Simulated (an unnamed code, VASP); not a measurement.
# Cross-check of SrHBrO between VASP and the unnamed code, part 2 of 2

One calculation is typed for both programs; each brings its own data sets and cutoff. How far apart do they land? The cell is taken from a series of runs on this material, whose earlier steps may have relaxed, scaled, displaced or heated it; both programs get it as it stands.

VASP 6.6.1 and the unnamed code.

So far: Set-up; the unnamed code: single point, PBE with D3(BJ); VASP: single point, PBE with D3(BJ).

**3. VASP: single point, PBE with D3(BJ) (continued)**

Level of this step: PBE with D3(BJ); plane waves and PAW (Br_GW, Sr_sv_GW, H_GW, O_GW) (VASP).

Numbers of over 12 decimals in the logs are rounded to 6 here.

Parts of OUTCAR (step 3):

```text
ion  position               nearest neighbor table
   1  0.452  0.452  0.618-
   2  0.354  0.354  0.382-
   3  0.155  0.155  0.579-   8 2.45   7 2.49   7 2.49
   4  0.652  0.652  0.421-   7 2.45   8 2.49   8 2.49
   5  0.821  0.821  0.543-   7 0.98
   6  0.985  0.985  0.457-   8 0.98
   7  0.734  0.734  0.536-   5 0.98   4 2.45   3 2.49   3 2.49
   8  0.073  0.073  0.464-   6 0.98   3 2.45   4 2.49   4 2.49

  LATTYP: Found a base centered orthorhombic cell.
 ALAT       =     4.3385780002
 B/A-ratio  =     2.5543295522
 C/A-ratio  =     4.5292058930

 Subroutine GETGRP returns: Found  4 space group operations
 (whereof  2 operations were pure point group operations)

The static configuration has the point symmetry C_1h.
 The point group associated with its full space group is C_2h.

 Found     13 irreducible k-points:

   k-points           NKPTS =     13   k-points in BZ     NKDIM =     13   number of bands    NBANDS=     32

   dimension x,y,z NGX =    50 NGY =   50 NGZ =  168
   dimension x,y,z NGXF=   100 NGYF=  100 NGZF=  336

   ENCUT  =  670.0 eV  49.24 Ry    7.02 a.u.  12.56 12.56 41.47*2*pi/ulx,y,z

   NELECT =      48.0000    total number of electrons

 k-points in reciprocal lattice and weights: Automatic mesh
   0.00000000  0.00000000  0.00000000       0.028
   0.16666667  0.00000000  0.00000000       0.111
   0.33333333  0.00000000  0.00000000       0.111
   0.50000000  0.00000000  0.00000000       0.056
   0.16666667  0.16666667  0.00000000       0.056
   0.33333333  0.16666667  0.00000000       0.111
   0.50000000  0.16666667  0.00000000       0.111
  -0.33333333  0.16666667  0.00000000       0.111
  -0.16666667  0.16666667  0.00000000       0.056
   0.33333333  0.33333333  0.00000000       0.056
   0.50000000  0.33333333  0.00000000       0.111
  -0.33333333  0.33333333  0.00000000       0.056
   0.50000000  0.50000000  0.00000000       0.028

 dipolmoment           0.000000      0.000000      0.000000 electrons x Angstroem

 average (electrostatic) potential at core
       1 -67.1479       2 -67.1479       3 -63.1342       4 -63.1342       5 -39.3660
       6 -39.3660       7 -77.1641       8 -77.1641

 E-fermi :  -3.6414

 k-point     1 :       0.0000    0.0000    0.0000
  band No.  band energies     occupation
    ...
     20      -4.6437      2.00000
     21      -4.5242      2.00000
     22      -4.2227      2.00000
     23      -4.0974      2.00000
     24      -3.9120      2.00000
     25       0.1901      0.00000
     26       0.9327      0.00000
     27       2.0623      0.00000
     28       2.3828      0.00000
     29       2.4862      0.00000
    ...

 k-point     2 :       0.1667    0.0000    0.0000
  band No.  band energies     occupation
    ...
     20      -4.6004      2.00000
     21      -4.4672      2.00000
     22      -4.3335      2.00000
     23      -4.1756      2.00000
     24      -4.1524      2.00000
     25       0.6452      0.00000
     26       1.2184      0.00000
     27       2.2252      0.00000
     28       2.4879      0.00000
     29       2.6176      0.00000
    ...

 k-point     3 :       0.3333    0.0000    0.0000
  band No.  band energies     occupation
    ...
     20      -4.6663      2.00000
     21      -4.5923      2.00000
     22      -4.4724      2.00000
     23      -4.1797      2.00000
     24      -4.1720      2.00000
     25       1.4670      0.00000
     26       1.7450      0.00000
     27       2.3664      0.00000
     28       2.4170      0.00000
     29       2.4686      0.00000
    ...

 Edisp (eV)   -0.86491

  energy-cutoff  :      670.00
  volume of cell :      472.40
      direct lattice vectors                 reciprocal lattice vectors
     5.950577388  0.000000000  0.000000000     0.168050919 -0.181733406  0.000000000
     4.368944394  4.040011898  0.000000000     0.000000000  0.247524024  0.000000000
     0.000000000  0.000000000 19.650313046     0.000000000  0.000000000  0.050889775

 POSITION                                       TOTAL-FORCE (eV/Angst)
 -----------------------------------------------------------------------------------
      4.66929      1.82799     12.15161        -0.018263     -0.007150     -0.003514
      3.64989      1.42890      7.49871         0.018263      0.007150      0.003514
      1.59526      0.62453     11.38548        -0.003117     -0.001220     -0.042392
      6.72391      2.63236      8.26483         0.003117      0.001220      0.042392
      8.47131      3.31645     10.67274        -0.119746     -0.046880      0.006974
     10.16739      3.98045      8.97758         0.119746      0.046880     -0.006974
      7.57054      2.96381     10.54019         0.065744      0.025738      0.020237
      0.74864      0.29309      9.11012        -0.065744     -0.025738     -0.020237
 -----------------------------------------------------------------------------------
    total drift:                               -0.000011     -0.000004      0.000012

  FREE ENERGIE OF THE ION-ELECTRON SYSTEM (eV)
  ---------------------------------------------------
  free  energy   TOTEN  =       -49.1713738528 eV

  energy  without entropy=      -49.1713738528  energy(sigma->0) =      -49.17137385

 vacuum level on the upper side and lower side of the slab         2.289         2.289

 total charge
# of ion       s       p       d       f       tot
--------------------------------------------------
    1        1.590   3.246   0.002   0.000   4.838
    2        1.590   3.246   0.002   0.000   4.838
    3        2.240   5.916   0.287   0.029   8.472
    4        2.240   5.916   0.287   0.029   8.472
    5        0.621   0.115   0.004   0.000   0.739
    6        0.621   0.115   0.004   0.000   0.739
    7        1.522   3.512   0.000   0.000   5.033
    8        1.522   3.512   0.000   0.000   5.033
--------------------------------------------------
tot         11.945  25.576   0.585   0.058  38.164

[... 3 further parts left out ...]
```

**4. Side by side**

Known differences besides the potentials themselves: the cutoff is 420 eV in the unnamed code and 670 eV in VASP; VASP leaves aspherical gradient terms in its spheres out (LASPH is not set), the unnamed code keeps them. Total energies have different zeros and are not compared.

Compared:

```tsv
quantity	unnamed code	VASP	difference
gap on the k mesh (eV)	4.109	4.102	+0.007
```

Forces (eV/Å; atoms numbered as in POSCAR):

```tsv
atom	unnamed code x, y, z	VASP x, y, z
Br1	-0.014, -0.006, -0.003	-0.018, -0.007, -0.004
Br2	0.014, 0.006, 0.003	0.018, 0.007, 0.004
Sr3	-0.002, -0.001, -0.042	-0.003, -0.001, -0.042
Sr4	0.002, 0.001, 0.042	0.003, 0.001, 0.042
H5	-0.151, -0.059, 0.000	-0.120, -0.047, 0.007
H6	0.150, 0.059, 0.000	0.120, 0.047, -0.007
O7	0.085, 0.033, 0.025	0.066, 0.026, 0.020
O8	-0.085, -0.033, -0.025	-0.066, -0.026, -0.020
```

The forces differ by 12 meV/Å r.m.s., which is 25.7 % of the r.m.s. force of 0.04 eV/Å (both taken over all components). A gap on the mesh is an upper bound, since the band edges may lie between its points.

**5. What the set-up changes**

Further runs change the set-up of one program: the unnamed code's method, potentials or start, or VASP's data sets, cutoff or form of LDA. The table gives the unnamed code less VASP for each quantity, since a change that brings one quantity closer may part another.

```tsv
run	r.m.s. force difference (meV/Å)	gap on the k mesh (eV)
as above	12	0.0072
VASP with the data sets Br, Sr_sv, H_h and O_h and a cutoff of 1230 eV	20	0.0030
```

**6. Outcome**

- r.m.s. force difference (single point, PBE with D3(BJ)): 12 meV/Å

What this shows: The r.m.s. force difference is 12 meV/Å (single point, PBE with D3(BJ)), at about the 12 meV/Å picked in this series as the mark of a large difference. Single point, PBE with D3(BJ), VASP with the data sets Br, Sr_sv, H_h and O_h and a cutoff of 1230 eV: r.m.s. force difference goes from 12 to 20 meV/Å; the difference in gap on the k mesh goes from 0.0072 to 0.0030 eV. Such differences can come from data sets, numerical settings and the points named under the comparisons, not from the functional's error against experiment.

[Lines on the potential files, build, host, timing and source positions are cut from VASP's logs without a mark.]

[Logs are printed without paths, hosts, clocks, repeated set-up lines and the standing remarks that a program may print on its own settings, such as how far it seeks lower states.]

[Hosts, paths, dates, database ids (printed as entryN), source tags and the programs' standing remarks are cut or masked in the printed files.]
